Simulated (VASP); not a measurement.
# TlS (Pm-3m) in VASP: notebook

The runs below take TlS through single point, relaxation of cell and atoms, with r2SCAN.

Everything below comes from runs of VASP 6.6.1. Logs are shortened: lines on timing, memory, paths and dates and some standing lists are left out, and cuts for length are marked.

## 1. The cell of the first run

It takes space group Pm-3m (No. 221, cubic). The conventional cell has a = 3.568 Å, b = 3.568 Å, c = 3.568 Å, α = 90.00°, β = 90.00°, γ = 90.00°. Tl (site symmetry m-3m) has 8 S at 3.09 Å and 6 Tl at 3.57 Å within 4.1 Å. Within 4.1 Å of S (site symmetry m-3m) lie 8 Tl at 3.09 Å and 6 S at 3.57 Å.

## 2. Single point, r2SCAN

File POSCAR:

```
TlS
1.0
    3.5679823123      0.0000000000      0.0000000000
    0.0000000000      3.5679823123      0.0000000000
    0.0000000000      0.0000000000      3.5679823123
Tl S
1 1
Direct
    0.5000000000      0.5000000000      0.5000000000
    0.0000000000      0.0000000000      0.0000000000
```

File INCAR.step1:

```
PREC = Accurate
ENCUT = 520
ISMEAR = -1
SIGMA = 0.02
LREAL = False
LASPH = True
NELM = 100
NBANDS = 16
GGA = PE
ALGO = Normal
EDIFF = 1E-4
LWAVE = True
LCHARG = False
```

File INCAR.step2:

```
PREC = Accurate
ENCUT = 520
EDIFF = 1E-6
ISMEAR = -1
SIGMA = 0.02
LREAL = False
LASPH = True
NELM = 100
ALGO = Normal
ISIF = 2
LWAVE = False
LCHARG = False
METAGGA = R2SCAN
LMIXTAU = True
NBANDS = 16
ISTART = 1
```

File KPOINTS:

```
Automatic mesh
0
Gamma
  6 6 6
```

Potentials or basis: VASP PAW PBE potentials, release 64 (Tl_d, S).

The run is started by

```
$ cat potpaw_PBE.64/Tl_d/POTCAR potpaw_PBE.64/S/POTCAR > POTCAR
$ cp INCAR.step1 INCAR
$ mpirun -np 1 vasp_std > vasp.out
$ cp INCAR.step2 INCAR
$ mpirun -np 1 vasp_std > vasp.out
```

OUTCAR:

```text
PREC = Accurate
   ENCUT = 520
   EDIFF = 1E-6
   ISMEAR = -1
   LREAL = False
   LASPH = True
   NELM = 100
   ISIF = 2
   METAGGA = R2SCAN
   ISTART = 1

 ion  position               nearest neighbor table
   1  0.500  0.500  0.500-   2 3.09   2 3.09   2 3.09   2 3.09   2 3.09   2 3.09   2 3.09   2 3.09

   2  0.000  0.000  0.000-   1 3.09   1 3.09   1 3.09   1 3.09   1 3.09   1 3.09   1 3.09   1 3.09

  LATTYP: Found a simple cubic cell.
 ALAT       =     3.5679823123

  Lattice vectors:

 A1 = (   3.5679823123,   0.0000000000,   0.0000000000)
 A2 = (   0.0000000000,   3.5679823123,   0.0000000000)
 A3 = (   0.0000000000,   0.0000000000,   3.5679823123)

Analysis of symmetry for initial positions (statically):
=====================================================================
 Subroutine PRICEL returns:
 Original cell was already a primitive cell.

 Routine SETGRP: Setting up the symmetry group for a
 simple cubic supercell.

 Subroutine GETGRP returns: Found 48 space group operations
 (whereof 48 operations were pure point group operations)
 out of a pool of 48 trial point group operations.

The static configuration has the point symmetry O_h .

Analysis of symmetry for dynamics (positions and initial velocities):
=====================================================================
 Subroutine PRICEL returns:
 Original cell was already a primitive cell.

 Routine SETGRP: Setting up the symmetry group for a
 simple cubic supercell.

 Subroutine GETGRP returns: Found 48 space group operations
 (whereof 48 operations were pure point group operations)
 out of a pool of 48 trial point group operations.

The dynamic configuration has the point symmetry O_h .

 Subroutine INISYM returns: Found 48 space group operations
 (whereof 48 operations are pure point group operations),
 and found     1 'primitive' translations

----------------------------------------------------------------------------------------

                                     Primitive cell

  volume of cell :      45.4222

  direct lattice vectors                    reciprocal lattice vectors
     3.567982312  0.000000000  0.000000000     0.280270448  0.000000000  0.000000000
     0.000000000  3.567982312  0.000000000     0.000000000  0.280270448  0.000000000
     0.000000000  0.000000000  3.567982312     0.000000000  0.000000000  0.280270448

[... 68 lines left out ...]
 SYSTEM =  unknown system
   PREC   = accura    normal or accurate (medium, high low for compatibility)
   ISTART =      1    job   : 0-new  1-cont  2-samecut
   ICHARG =      0    charge: 1-file 2-atom 10-const
   ISPIN  =      1    spin polarized calculation?
   LNONCOLLINEAR =      F non collinear calculations
   LSORBIT =      F    spin-orbit coupling
   LASPH  =      T    aspherical Exc in radial PAW
   ENCUT  =  520.0 eV  38.22 Ry    6.18 a.u.   6.63  6.63  6.63*2*pi/ulx,y,z
   NELM   =    100;   NELMIN=  2; NELMDL=  0     # of ELM steps
   EDIFF  = 0.1E-05   stopping-criterion for ELM
   LREAL  =      F    real-space projection
[... 7 lines left out ...]
   TEBEG  =    0.0;   TEEND  =   0.0 temperature during run
   PSTRESS=    0.0 pullay stress
   NELECT =      19.0000    total number of electrons
   NUPDOWN=      -1.0000    fix difference up-down
   EMIN   =  10.00;   EMAX   =-10.00  energy-range for DOS
   EFERMI =   0.00;   METHOD = LEGACY
   ISMEAR =    -1;   SIGMA  =   0.02  broadening in eV -4-tet -1-fermi 0-gaus
   EFERMI_NEDOS =   21; number of points for ismear=-14 and -15
   IALGO  =     38    algorithm
   IMIX   =      4    mixing-type and parameters
     AMIX     =   0.40;   BMIX     =  1.00
     AMIX_MAG =   1.60;   BMIX_MAG =  1.00
  volume/ion in A,a.u.               =      22.71       153.26
  Fermi-wavevector in a.u.,A,eV,Ry     =   1.224344  2.313674 20.395370  1.499017
  Thomas-Fermi vector in A             =   2.359422
   LORBIT       =      0    0 simple, 1 ext, 2 COOP (PROOUT), +10 PAW based schemes
   METAGGA = R2SCAN    functional components
   LHFCALC =     F    Hartree Fock is set to
   AEXX    =    0.0000 exact exchange contribution
   IVDW    =     0    specifies the selected vdW correction
   LEPSILON=     F    determine dielectric tensor
   LRPA    =     F    only Hartree local field effects (RPA)
 non-spin polarized calculation
  energy-cutoff  :      520.00
  volume of cell :       45.42
 maximum number of plane-waves:      1237
 NGX is ok and might be reduce to    28
   NGX = 13   NGY = 13   NGZ = 13

 number of electron      19.0000000 magnetization

 Free energy of the ion-electron system (eV)
  ---------------------------------------------------
  ext. energy  EPLUGINS =         0.00000000
  ---------------------------------------------------
  free energy    TOTEN  =       -61.25692698 eV

  energy without entropy =      -61.25394473  energy(sigma->0) =      -61.25543586

 E-fermi :   5.3613     XC(G=0): -10.9393

 val. band max:        5.3556005189   @ k =   0.5000   0.5000   0.0000
 cond. band min:       5.5291443720   @ k =   0.5000   0.1667   0.1667
 fundamental gap:      0.1735438531
 Fermi energy:         5.3613433869

 k-point     1 :       0.0000    0.0000    0.0000
  band No.  band energies     occupation
      1      -7.9503      2.00000
      2      -5.8087      2.00000
      3      -5.8087      2.00000
      4      -5.3728      2.00000
      5      -5.3728      2.00000
      6      -5.3728      2.00000
[... 357 lines left out ...]
      3      -5.7664      2.00000
      4      -5.7664      2.00000
      5      -5.2260      2.00000
      6      -5.2260      2.00000
[... 8 lines left out ...]
     15      22.2204      0.00000
     16      22.2204      0.00000

------------------------ aborting loop because EDIFF is reached ----------------------------------------

  FORCE on cell =-STRESS in cart. coord.  units (eV):
  Direction    XX          YY          ZZ          XY          YZ          ZX
  --------------------------------------------------------------------------------------
  -------------------------------------------------------------------------------------
  Total       -0.0086788     -0.0086788     -0.0086788     -0.0000000     -0.0000000      0.0000000
  in kB       -0.3061279     -0.3061279     -0.3061279     -0.0000000     -0.0000000      0.0000000
  external PRESSURE =      -0.3061279 kB  Pullay stress =       0.0000000 kB

 VOLUME and BASIS-vectors are now :
 -----------------------------------------------------------------------------
  energy-cutoff  :      520.00
  volume of cell :       45.42
      direct lattice vectors                 reciprocal lattice vectors
     3.567982312  0.000000000  0.000000000     0.280270448  0.000000000  0.000000000
     0.000000000  3.567982312  0.000000000     0.000000000  0.280270448  0.000000000
     0.000000000  0.000000000  3.567982312     0.000000000  0.000000000  0.280270448

 POSITION                                       TOTAL-FORCE (eV/Angst)
 -----------------------------------------------------------------------------------
      1.78399      1.78399      1.78399         0.000000      0.000000      0.000000
      0.00000      0.00000      0.00000         0.000000      0.000000      0.000000
 -----------------------------------------------------------------------------------
    total drift:                                0.000000      0.000000      0.000000

  FREE ENERGIE OF THE ION-ELECTRON SYSTEM (eV)
  ---------------------------------------------------
  free  energy   TOTEN  =       -61.2569269825 eV

  energy  without entropy=      -61.2539447340  energy(sigma->0) =      -61.25543586
```

OSZICAR.step1:

```text
N       E                     dE             d eps       ncg     rms          rms(c)
DAV:   1     0.813279854144E+02    0.81328E+02   -0.93787E+03   640   0.104E+03
DAV:   2    -0.455548946674E+01   -0.85883E+02   -0.82869E+02   832   0.228E+02
DAV:   3    -0.657208849614E+01   -0.20166E+01   -0.20075E+01   784   0.306E+01
DAV:   4    -0.658121033154E+01   -0.91218E-02   -0.91211E-02   816   0.253E+00
DAV:   5    -0.658131209038E+01   -0.10176E-03   -0.10176E-03   848   0.254E-01    0.562E+00
DAV:   6    -0.624951354071E+01    0.33180E+00   -0.59378E-01   680   0.574E+00    0.421E+00
DAV:   7    -0.624238452602E+01    0.71290E-02   -0.73376E-02   760   0.169E+00    0.230E+00
DAV:   8    -0.624016477541E+01    0.22198E-02   -0.84275E-03   760   0.764E-01    0.221E-01
DAV:   9    -0.624008673459E+01    0.78041E-04   -0.32598E-04   784   0.173E-01
   1 F= -.62400867E+01 E0= -.62384394E+01  d E =-.329465E-02
```

It took 65 s on 1 thread of Oxide Virtual Turin-like, shared host; peak memory 0.13 GiB.

What came out:

```
Free energy : -61.2569 eV
Pressure    : 0.0 GPa
```

Levels at points of the mesh, in eV from the Fermi level:
```
           k point  band 6  band 7  band 8  band 9  band 10  band 11  band 12  band 13  band 14  band 15
(0.00, 0.00, 0.00)  -10.73   -3.94   -1.13   -1.13    -1.13     7.37     7.37     9.98     9.98     9.98
(0.50, 0.00, 0.00)  -10.72   -6.93   -0.05   -0.05     1.74     2.75     6.63     6.63     7.97    12.58
(0.50, 0.50, 0.00)   -9.99   -3.95   -3.92   -3.92    -0.01     6.67     6.67     9.15     9.81    11.54
(0.50, 0.50, 0.50)  -10.59   -1.99   -1.86   -1.86    -1.86     1.69     1.69     1.69    16.86    16.86
```

Caveat: the PAW data sets were made with another functional, which shifts forces and pressure a little; spin-orbit coupling is left out, which moves the levels of the heavy elements.

## 3. Relaxation of cell and atoms, r2SCAN

This run uses another cell than the first one, of 23.24 Å³/atom, 1.023 times its volume.

File POSCAR:

```
TlS
1.0
    3.5956350000      0.0000000000      0.0000000000
    0.0000000000      3.5956350000      0.0000000000
    0.0000000000      0.0000000000      3.5956350000
Tl S
1 1
Direct
    0.5000000000      0.5000000000      0.5000000000
    0.0000000000      0.0000000000      0.0000000000
```

File INCAR.step1:

```
PREC = Accurate ; ENCUT = 600
ISMEAR = -1 ; SIGMA = 0.02
LREAL = F ; LASPH = T
NELM = 60 ; GGA = PE
ALGO = Normal ; EDIFF = 1E-4
LWAVE = T ; LCHARG = F
```

File INCAR.step2:

```
PREC = Accurate ; ENCUT = 600
EDIFF = 1E-6 ; ISMEAR = -1
SIGMA = 0.02 ; LREAL = F
LASPH = T ; NELM = 60
ALGO = Normal ; ISIF = 3
LWAVE = F ; LCHARG = F
METAGGA = R2SCAN ; LMIXTAU = T
IBRION = 2 ; NSW = 80
EDIFFG = -0.02 ; ISTART = 1
```

KPOINTS is that of step 2.

Potentials or basis: VASP PAW PBE potentials, release 64 (Tl_d, S).

The run is started by

```
$ cat potpaw_PBE.64/Tl_d/POTCAR potpaw_PBE.64/S/POTCAR > POTCAR
$ cp INCAR.step1 INCAR
$ mpirun -np 1 vasp_std > vasp.out
$ cp INCAR.step2 INCAR
$ mpirun -np 1 vasp_std > vasp.out
```

Run time: 2.2 min. Hardware: 1 thread of Oxide Virtual Turin-like, shared host; peak memory 0.15 GiB.

The run converged. Its results:

* Free energy: -61.2574 eV
* Relaxed volume: 22.68 Å³/atom
* Relaxed cell: a = 3.567 Å, b = 3.567 Å, c = 3.567 Å, α = 90.00°, β = 90.00°, γ = 90.00°
* Space group after relaxing (to 0.05 Å): Pm-3m (No. 221)
* Energy gained by relaxing: 1.9 meV/atom
* Ionic steps: 2
* Pressure after relaxing: 0.1 GPa

Step by step:
```
step  energy change (eV)  largest force (eV/Å)  pressure (GPa)  volume (Å³)
   1              0.0000                0.0000           -1.16        46.49
   2             -0.0039                0.0000            0.09        45.37
```

Final structure:
```
CELL_PARAMETERS angstrom
3.56653 0.00000 0.00000
0.00000 3.56653 0.00000
0.00000 0.00000 3.56653
ATOMIC_POSITIONS crystal
Tl 0.50000 0.50000 0.50000
S 0.00000 0.00000 0.00000
```

Levels at points of the mesh, in eV from the Fermi level:
| k point | band 7 | band 8 | band 9 | band 10 | band 11 | band 12 | band 13 |
| --- | --- | --- | --- | --- | --- | --- | --- |
| (0.00, 0.00, 0.00) | -3.94 | -1.14 | -1.14 | -1.14 | 7.37 | 7.37 | 9.99 |
| (0.50, 0.00, 0.00) | -6.93 | -0.05 | -0.05 | 1.75 | 2.75 | 6.63 | 6.63 |
| (0.50, 0.50, 0.00) | -3.95 | -3.92 | -3.92 | -0.01 | 6.68 | 6.68 | 9.15 |
| (0.50, 0.50, 0.50) | -1.99 | -1.86 | -1.86 | -1.86 | 1.68 | 1.68 | 1.68 |

Caveat: the PAW data sets were made with another functional, which shifts forces and pressure a little; spin-orbit coupling is left out, which moves the levels of the heavy elements.
